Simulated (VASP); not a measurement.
# NbAu2 (P6/mmm) in VASP: further runs, part 2 of 2

VASP 6.6.1. Earlier steps stand in the parts before.

## Step 3: Single point, PBEsol (14.80 Å³/atom)

This run uses another cell than the first one, of 14.80 Å³/atom.

File INCAR:

```
PREC = Accurate
ENCUT = 520
EDIFF = 1E-6
ISMEAR = 0
SIGMA = 0.1
LREAL = F
LASPH = T
NELM = 80
ALGO = Fast
ISIF = 2
LWAVE = F
LCHARG = F
GGA = PS
NBANDS = 24
```

File KPOINTS:

```
Automatic mesh
0
Gamma
  12 12 16
```

File POSCAR:

```
NbAu2
1.0
    4.4277442694      0.0000000000      0.0000000000
   -2.2138721347      3.8345390188      0.0000000000
    0.0000000000      0.0000000000      2.6156096377
Nb Au
1 2
Direct
    0.0000000000      0.0000000000      0.0000000000
    0.3333333333      0.6666666667      0.5000000000
    0.6666666667      0.3333333333      0.5000000000
```

Potentials or basis: VASP PAW PBE potentials, release 64 (Nb_sv, Au).

The run is started by

```
$ cat potpaw_PBE.64/Nb_sv/POTCAR potpaw_PBE.64/Au/POTCAR > POTCAR
$ mpirun -np 1 vasp_std > vasp.out
```

OUTCAR:

```text
PREC = Accurate
   ENCUT = 520
   EDIFF = 1E-6
   ISMEAR = 0
   LREAL = F
   LASPH = T
   NELM = 80
   ISIF = 2
   GGA = PS

 ion  position               nearest neighbor table
   1  0.000  0.000  0.000-   2 2.87   3 2.87   2 2.87   3 2.87   3 2.87   3 2.87   2 2.87   2 2.87
                             3 2.87   3 2.87   2 2.87   2 2.87
   2  0.333  0.667  0.500-   3 2.56   3 2.56   3 2.56   1 2.87   1 2.87   1 2.87   1 2.87   1 2.87
                             1 2.87
   3  0.667  0.333  0.500-   2 2.56   2 2.56   2 2.56   1 2.87   1 2.87   1 2.87   1 2.87   1 2.87
[... 850 lines left out ...]
  Direction    XX          YY          ZZ          XY          YZ          ZX
  --------------------------------------------------------------------------------------
  -------------------------------------------------------------------------------------
  Total        9.9497277      9.9497277      9.9391980      0.0000000     -0.0000000      0.0000000
  in kB      358.9658689    358.9658689    358.5859804      0.0000000     -0.0000000      0.0000000
  external PRESSURE =     358.8392394 kB  Pullay stress =       0.0000000 kB

 VOLUME and BASIS-vectors are now :
 -----------------------------------------------------------------------------
  energy-cutoff  :      520.00
  volume of cell :       44.41
      direct lattice vectors                 reciprocal lattice vectors
     4.427744269  0.000000000  0.000000000     0.225848635  0.130393770  0.000000000
    -2.213872135  3.834539019  0.000000000     0.000000000  0.260787541  0.000000000
     0.000000000  0.000000000  2.615609638     0.000000000  0.000000000  0.382320047

 POSITION                                       TOTAL-FORCE (eV/Angst)
 -----------------------------------------------------------------------------------
      0.00000      0.00000      0.00000         0.000000      0.000000      0.000000
     -0.00000      2.55636      1.30780        -0.000000      0.000000      0.000000
      2.21387      1.27818      1.30780         0.000000     -0.000000      0.000000
 -----------------------------------------------------------------------------------
    total drift:                                0.000000      0.000000     -0.000000

  FREE ENERGIE OF THE ION-ELECTRON SYSTEM (eV)
  ---------------------------------------------------
  free  energy   TOTEN  =       -18.8108616718 eV

  energy  without entropy=      -18.8066051403  energy(sigma->0) =      -18.80873341
```

stdout:

```text
POSCAR found type information on POSCAR NbAu
 POSCAR found :  2 types and       3 ions
 scaLAPACK will be used
 -----------------------------------------------------------------------------
|                                                                             |
|                                                                             |
|     You enforced a specific xc type in the INCAR file but a different       |
|     I HOPE YOU KNOW WHAT YOU ARE DOING!                                     |
|                                                                             |
 -----------------------------------------------------------------------------

 LDA part: xc-table for (Slater+PW92), standard interpolation
 POSCAR, INCAR and KPOINTS ok, starting setup
 FFT: planning ... GRIDC
 FFT: planning ... GRID_SOFT
 FFT: planning ... GRID
 WAVECAR not read
 entering main loop
WARNING in EDDRMM: call to ZHEGV failed, returncode =   8  4      8
WARNING in EDDRMM: call to ZHEGV failed, returncode =   6  3      6
WARNING in EDDRMM: call to ZHEGV failed, returncode =   6  3     18
WARNING in EDDRMM: call to ZHEGV failed, returncode =   6  3     19
```

Wall time 2.2 min (1 thread of Intel Xeon Platinum 8559C (Emerald Rapids), shared host); peak memory 0.3 GiB.

What came out:

* Free energy: -18.8109 eV
* Pressure: 35.9 GPa
* Band gap on the k mesh: zero (an odd number of electrons rules out a gap without spin polarisation)

Levels at points of the mesh, in eV from the Fermi level:
```csv
k point,band 14,band 15,band 16,band 17,band 18,band 19,band 20,band 21,band 22,band 23
"(0.00, 0.00, 0.00)",-3.74,-3.74,-2.90,-2.81,-2.81,3.17,3.17,3.25,6.87,6.87
"(0.50, 0.00, 0.00)",-3.96,-3.38,-3.08,-2.81,-1.03,0.61,0.82,2.72,3.26,6.90
"(0.00, 0.00, 0.50)",-4.21,-1.86,0.19,0.19,0.78,1.98,1.98,5.70,6.33,6.33
"(0.50, 0.00, 0.50)",-3.56,-3.09,-1.41,-1.04,0.20,1.20,1.39,2.99,5.22,7.13
```

Caveat: the cell stands under pressure; the PAW data sets were made with another functional, which shifts forces and pressure a little; spin-orbit coupling is left out, which moves the levels of the heavy elements.

## Step 4: Single point, PBEsol (15.31 Å³/atom)

This run uses another cell than the first one, of 15.31 Å³/atom.

File INCAR:

```
SYSTEM = NbAu2
PREC     = Accurate       ! precision mode
ENCUT    = 520            ! plane-wave cutoff, eV
EDIFF    = 1E-7           ! SCF threshold, eV
ISMEAR   = 0              ! smearing method
SIGMA    = 0.1            ! smearing width, eV
LREAL    = .False.        ! projectors in reciprocal space
LASPH    = .True.         ! aspherical terms in the spheres
NELM     = 100            ! most SCF steps
ALGO     = Fast           ! electronic algorithm
ISIF     = 2              ! what is computed and relaxed
LWAVE    = .False.        ! write WAVECAR
LCHARG   = .False.        ! write CHGCAR
GGA      = PS             ! functional
NBANDS   = 24             ! bands
```

File KPOINTS:

```
regular mesh
0
Gamma
  12 12 16
  0 0 0
```

File POSCAR:

```
NbAu2
1.0
    4.4782973446      0.0000000000      0.0000000000
   -2.2391486723      3.8783192661      0.0000000000
    0.0000000000      0.0000000000      2.6440572625
Nb Au
1 2
Direct
    0.0000000000      0.0000000000      0.0000000000
    0.3333333333      0.6666666667      0.5000000000
    0.6666666667      0.3333333333      0.5000000000
```

The run is started by

```
$ cat potpaw_PBE.64/Nb_sv/POTCAR potpaw_PBE.64/Au/POTCAR > POTCAR
$ mpirun -np 1 vasp_std > vasp.out
```

Wall time 2.8 min (1 thread of Intel Xeon Platinum 8559C (Emerald Rapids), shared host); peak memory 0.29 GiB.

Results (log left out):

```yaml
Free_energy: -19.0944 eV
Pressure: 24.2 GPa
Band_gap_on_the_k_mesh: zero (an odd number of electrons rules out a gap without spin polarisation)
```

Stress tensor (GPa, compression positive):
```
24.10  0.00  0.00
 0.00 24.10  0.00
 0.00  0.00 24.32
```

Levels at points of the mesh, in eV from the Fermi level:
```csv
k point,band 15,band 16,band 17,band 18,band 19,band 20,band 21,band 22
"(0.00, 0.00, 0.00)",-3.65,-2.79,-2.65,-2.65,3.06,3.06,3.11,6.62
"(0.50, 0.00, 0.00)",-3.31,-3.03,-2.68,-0.97,0.59,0.78,2.64,3.14
"(0.00, 0.00, 0.50)",-1.87,0.16,0.16,0.66,1.89,1.89,5.65,6.26
"(0.50, 0.00, 0.50)",-2.93,-1.29,-1.05,0.25,1.10,1.35,2.88,4.99
```

Caveat: the cell stands under pressure; the PAW data sets were made with another functional, which shifts forces and pressure a little; spin-orbit coupling is left out, which moves the levels of the heavy elements.

## Step 5: Single point, PBEsol (15.81 Å³/atom)

This run uses another cell than the first one, of 15.81 Å³/atom.

File INCAR:

```
ALGO = Fast
EDIFF = 1E-6
ENCUT = 520
GGA = PS
ISIF = 2
ISMEAR = 0
LASPH = T
LCHARG = F
LREAL = F
LWAVE = F
NBANDS = 24
NELM = 100
PREC = Accurate
SIGMA = 0.1
```

File KPOINTS:

```
k-points
0
Gamma
  12 12 16
```

File POSCAR:

```
NbAu2
1.0
    4.5260352313      0.0000000000      0.0000000000
   -2.2630176156      3.9196614887      0.0000000000
    0.0000000000      0.0000000000      2.6739132246
Nb Au
1 2
Direct
    0.0000000000      0.0000000000      0.0000000000
    0.3333333333      0.6666666667      0.5000000000
    0.6666666667      0.3333333333      0.5000000000
```

The run is started by

```
$ cat potpaw_PBE.64/Nb_sv/POTCAR potpaw_PBE.64/Au/POTCAR > POTCAR
$ mpirun -np 1 vasp_std > vasp.out
```

Wall time 2.6 min (1 thread of Intel Xeon Platinum 8559C (Emerald Rapids), shared host); peak memory 0.3 GiB.

The run converged. Its results:

```
Free energy            : -19.2766 eV
Pressure               : 14.3 GPa
Band gap on the k mesh : zero (an odd number of electrons rules out a gap without spin polarisation)
```

Levels at points of the mesh, in eV from the Fermi level:
```
           k point  band 14  band 15  band 16  band 17  band 18  band 19  band 20  band 21  band 22  band 23
(0.00, 0.00, 0.00)    -3.56    -3.56    -2.67    -2.51    -2.51     2.95     2.95     2.98     6.40     6.40
(0.50, 0.00, 0.00)    -3.75    -3.24    -2.97    -2.55    -0.91     0.57     0.74     2.56     3.02     6.29
(0.00, 0.00, 0.50)    -3.85    -1.88     0.14     0.14     0.54     1.81     1.81     5.60     6.19     6.19
(0.50, 0.00, 0.50)    -3.37    -2.78    -1.20    -1.07     0.29     1.00     1.30     2.77     4.76     6.74
```

Caveat: the cell stands under pressure; the PAW data sets were made with another functional, which shifts forces and pressure a little; spin-orbit coupling is left out, which moves the levels of the heavy elements.

## Step 6: Summary

```tsv
cell	k mesh	gap on the mesh (eV)	pressure (GPa)
a = 4.610, b = 4.610, c = 2.720 Å, angles 90.0, 90.0, 120.0°, 3 atoms	6 × 6 × 6	none	0.9
a = 4.428, b = 4.428, c = 2.616 Å, angles 90.0, 90.0, 120.0°, 3 atoms	12 × 12 × 16	none	35.9
a = 4.478, b = 4.478, c = 2.644 Å, angles 90.0, 90.0, 120.0°, 3 atoms	12 × 12 × 16	none	24.2
a = 4.526, b = 4.526, c = 2.674 Å, angles 90.0, 90.0, 120.0°, 3 atoms	12 × 12 × 16	none	14.3
```

Alike in all rows: task single point; level PBEsol; potentials or basis VASP PAW PBE potentials, release 64 (Nb_sv, Au); no spin polarisation; cutoff (eV) 520; smearing gaussian 0.1 eV.

Caveats: some runs use coarse meshes; the PAW data sets were made with another functional, which shifts forces and pressure a little; spin-orbit coupling is left out, which moves the levels of the heavy elements; the cell stands under pressure (at least some runs).

Total energies depend on the potentials used, so only differences within one code and one set of settings carry meaning.
